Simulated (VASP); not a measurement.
# ZrZnF6 in VASP: notebook, part 2 of 2

VASP 6.6.1. The steps go on from the part before.

### 3 Single point, r2SCAN+D4

Input file POSCAR:

```
ZrZnF6
1.0
    0.0000000000      4.0289000000      4.0289000000
    4.0289000000      0.0000000000      4.0289000000
    4.0289000000      4.0289000000      0.0000000000
Zr Zn F
1 1 6
Direct
    0.0000000000      0.0000000000      0.0000000000
    0.5000000000      0.5000000000      0.5000000000
    0.7501400000      0.2498600000      0.2498600000
    0.2498600000      0.7501400000      0.7501400000
    0.2498600000      0.7501400000      0.2498600000
    0.7501400000      0.2498600000      0.7501400000
    0.2498600000      0.2498600000      0.7501400000
    0.7538631006      0.7464168994      0.2535831006
```

Input file INCAR.step1:

```
SYSTEM = ZrZnF6
ALGO     = Normal         ! electronic algorithm
EDIFF    = 1E-4           ! SCF threshold, eV
ENCUT    = 520            ! plane-wave cutoff, eV
GGA      = PE             ! functional
ISMEAR   = 0              ! smearing method
LASPH    = .True.         ! aspherical terms in the spheres
LCHARG   = .False.        ! write CHGCAR
LREAL    = .False.        ! projectors in reciprocal space
LWAVE    = .True.         ! write WAVECAR
NBANDS   = 43             ! bands
NELM     = 80             ! most SCF steps
PREC     = Accurate       ! precision mode
SIGMA    = 0.01           ! smearing width, eV
```

Input file INCAR.step2:

```
SYSTEM = ZrZnF6
ALGO     = Normal         ! electronic algorithm
EDIFF    = 1E-7           ! SCF threshold, eV
ENCUT    = 520            ! plane-wave cutoff, eV
ISIF     = 2              ! what is computed and relaxed
ISMEAR   = 0              ! smearing method
ISTART   = 1            
IVDW     = 13             ! dispersion correction
LASPH    = .True.         ! aspherical terms in the spheres
LCHARG   = .False.        ! write CHGCAR
LMIXTAU  = .True.       
LREAL    = .False.        ! projectors in reciprocal space
LWAVE    = .False.        ! write WAVECAR
METAGGA  = R2SCAN         ! meta-GGA
NBANDS   = 43             ! bands
NELM     = 80             ! most SCF steps
PREC     = Accurate       ! precision mode
SIGMA    = 0.01           ! smearing width, eV
VDW_A1   = 0.51559235   
VDW_A2   = 5.77342911   
VDW_S6   = 1.0          
VDW_S8   = 0.6018749
```

Input file KPOINTS:

```
k-points
0
Gamma
  4 4 4
  0 0 0
```

Potentials or basis: VASP PAW PBE potentials, release 64 (Zr_sv, Zn, F).

Launch:

```console
> cat potpaw_PBE.64/Zr_sv/POTCAR potpaw_PBE.64/Zn/POTCAR potpaw_PBE.64/F/POTCAR > POTCAR
> cp INCAR.step1 INCAR
> mpirun -np 1 vasp_std > vasp.out
> cp INCAR.step2 INCAR
> mpirun -np 1 vasp_std > vasp.out
```

OUTCAR:

```text
SYSTEM = ZrZnF6
   EDIFF = 1E-7
   ENCUT = 520
   ISIF = 2
   ISMEAR = 0
   ISTART = 1
   IVDW = 13
   LASPH = .True.
   LREAL = .False.
   METAGGA = R2SCAN
   NELM = 80
   PREC = Accurate

 ion  position               nearest neighbor table
   1  0.000  0.000  0.000-   3 2.01   4 2.01   5 2.01   6 2.01   7 2.01   8 2.01
   2  0.500  0.500  0.500-   3 2.02   4 2.02   5 2.02   6 2.02   7 2.02   8 2.02
   3  0.750  0.250  0.250-   1 2.01   2 2.02
   4  0.250  0.750  0.750-   1 2.01   2 2.02
   5  0.250  0.750  0.250-   1 2.01   2 2.02
[... 1319 lines left out ...]
  Total      -0.20873    -0.20842    -0.21565     0.00000     0.03487     0.00000
  in kB      -2.55688    -2.55309    -2.64161     0.00000     0.42720     0.00000
  external pressure =       -2.58 kB  Pullay stress =        0.00 kB

 VOLUME and BASIS-vectors are now :
 -----------------------------------------------------------------------------
  energy-cutoff  :      520.00
  volume of cell :      130.79
      direct lattice vectors                 reciprocal lattice vectors
     0.000000000  4.028900000  4.028900000    -0.124103353  0.124103353  0.124103353
     4.028900000  0.000000000  4.028900000     0.124103353 -0.124103353  0.124103353
     4.028900000  4.028900000  0.000000000     0.124103353  0.124103353 -0.124103353

 POSITION                                       TOTAL-FORCE (eV/Angst)
 -----------------------------------------------------------------------------------
      0.00000      0.00000      0.00000         0.000000      0.005573     -0.002661
      4.02890      4.02890      4.02890         0.000000     -0.002771      0.001424
      2.01332      4.02890      4.02890         0.002337     -0.006215      0.000022
      6.04448      4.02890      4.02890        -0.002337     -0.006215      0.000022
      4.02890      2.01332      4.02890         0.000000      0.029616      0.031103
      4.02890      6.04448      4.02890         0.000000      0.024887     -0.030824
      4.02890      4.02890      2.01332         0.000000      0.006765      0.001738
      4.02890      4.05890      6.04448         0.000000     -0.051641     -0.000823
 -----------------------------------------------------------------------------------
    total drift:                               -0.000004      0.000678     -0.000328

  FREE ENERGIE OF THE ION-ELECTRON SYSTEM (eV)
  ---------------------------------------------------
  free  energy   TOTEN  =       -78.3643072590 eV

  energy  without entropy=      -78.3643072590  energy(sigma->0) =      -78.36430726
```

OUTCAR.step1:

```text
SYSTEM = ZrZnF6
   EDIFF = 1E-4
   ENCUT = 520
   GGA = PE
   ISMEAR = 0
[... 1345 lines left out ...]
      4.02890      2.01332      4.02890         0.000000     -0.068595      0.030964
      4.02890      6.04448      4.02890         0.000000      0.123470     -0.030695
      4.02890      4.02890      2.01332         0.000000      0.006758     -0.096743
      4.02890      4.05890      6.04448         0.000000     -0.045602      0.097516
 -----------------------------------------------------------------------------------
    total drift:                               -0.000000      0.000584     -0.000183

  FREE ENERGIE OF THE ION-ELECTRON SYSTEM (eV)
  ---------------------------------------------------
  free  energy   TOTEN  =       -46.2029910645 eV

  energy  without entropy=      -46.2029910645  energy(sigma->0) =      -46.20299106
```

OSZICAR.step1:

```text
N       E                     dE             d eps       ncg     rms          rms(c)
DAV:   1     0.779910378043E+03    0.77991E+03   -0.34365E+04  2064   0.165E+03
DAV:   2     0.307887050804E+02   -0.74912E+03   -0.70693E+03  2411   0.446E+02
DAV:   3    -0.493080257021E+02   -0.80097E+02   -0.79332E+02  2356   0.164E+02
DAV:   4    -0.526275937985E+02   -0.33196E+01   -0.33109E+01  3168   0.289E+01
DAV:   5    -0.526840219090E+02   -0.56428E-01   -0.56362E-01  2768   0.298E+00    0.300E+01
DAV:   6    -0.461040019537E+02    0.65800E+01   -0.19955E+01  2641   0.409E+01    0.129E+01
DAV:   7    -0.462345119558E+02   -0.13051E+00   -0.30887E+00  2364   0.907E+00    0.824E+00
DAV:   8    -0.462735331417E+02   -0.39021E-01   -0.10529E+00  2709   0.135E+01    0.327E+00
DAV:   9    -0.462004035687E+02    0.73130E-01   -0.27568E-01  2721   0.972E+00    0.553E-01
DAV:  10    -0.462023886692E+02   -0.19851E-02   -0.42187E-02  2952   0.242E+00    0.303E-01
DAV:  11    -0.462029712003E+02   -0.58253E-03   -0.43189E-03  2360   0.544E-01    0.792E-02
DAV:  12    -0.462029910645E+02   -0.19864E-04   -0.17000E-04  1937   0.786E-02
   1 F= -.46202991E+02 E0= -.46202991E+02  d E =-.511519E-66
```

Wall time 5.7 min (1 thread of Intel Xeon Platinum 8488C (Sapphire Rapids), shared host); peak memory 0.36 GiB.

What came out:

| Quantity | Value |
| --- | --- |
| Free energy | -78.3643 eV |
| Pressure | -0.3 GPa |
| Largest force | 0.052 eV/Å |
| Band gap on the k mesh | 6.71 eV |
| Dispersion energy per atom | -0.040 eV |

Forces on the atoms (eV/Å):
```
Zr   0.000  0.006 -0.003
Zn   0.000 -0.003  0.001
F    0.002 -0.006  0.000
F   -0.002 -0.006  0.000
F    0.000  0.030  0.031
F    0.000  0.025 -0.031
F    0.000  0.007  0.002
F    0.000 -0.052 -0.001
```

Levels at points of the mesh, in eV from the valence-band top:
```csv
k point,band 30,band 31,band 32,band 33,band 34,band 35,band 36,band 37
"(0.00, 0.00, 0.00)",-0.91,-0.91,-0.81,-0.81,6.73,6.74,6.75,7.02
"(0.50, 0.00, 0.00)",-1.21,-1.16,0.00,0.00,6.71,6.80,6.81,8.92
"(0.00, 0.50, 0.00)",-1.21,-1.17,0.00,0.00,6.72,6.80,6.81,8.93
"(0.50, 0.50, 0.00)",-0.94,-0.91,-0.81,-0.56,6.75,6.89,6.89,7.62
"(0.00, 0.50, 0.50)",-0.94,-0.92,-0.81,-0.56,6.75,6.89,6.90,7.62
"(0.50, 0.00, 0.50)",-0.94,-0.91,-0.81,-0.56,6.75,6.89,6.89,7.62
```

Caveat: the PAW data sets were made with another functional, which shifts forces and pressure a little. A k mesh can miss the band edges.
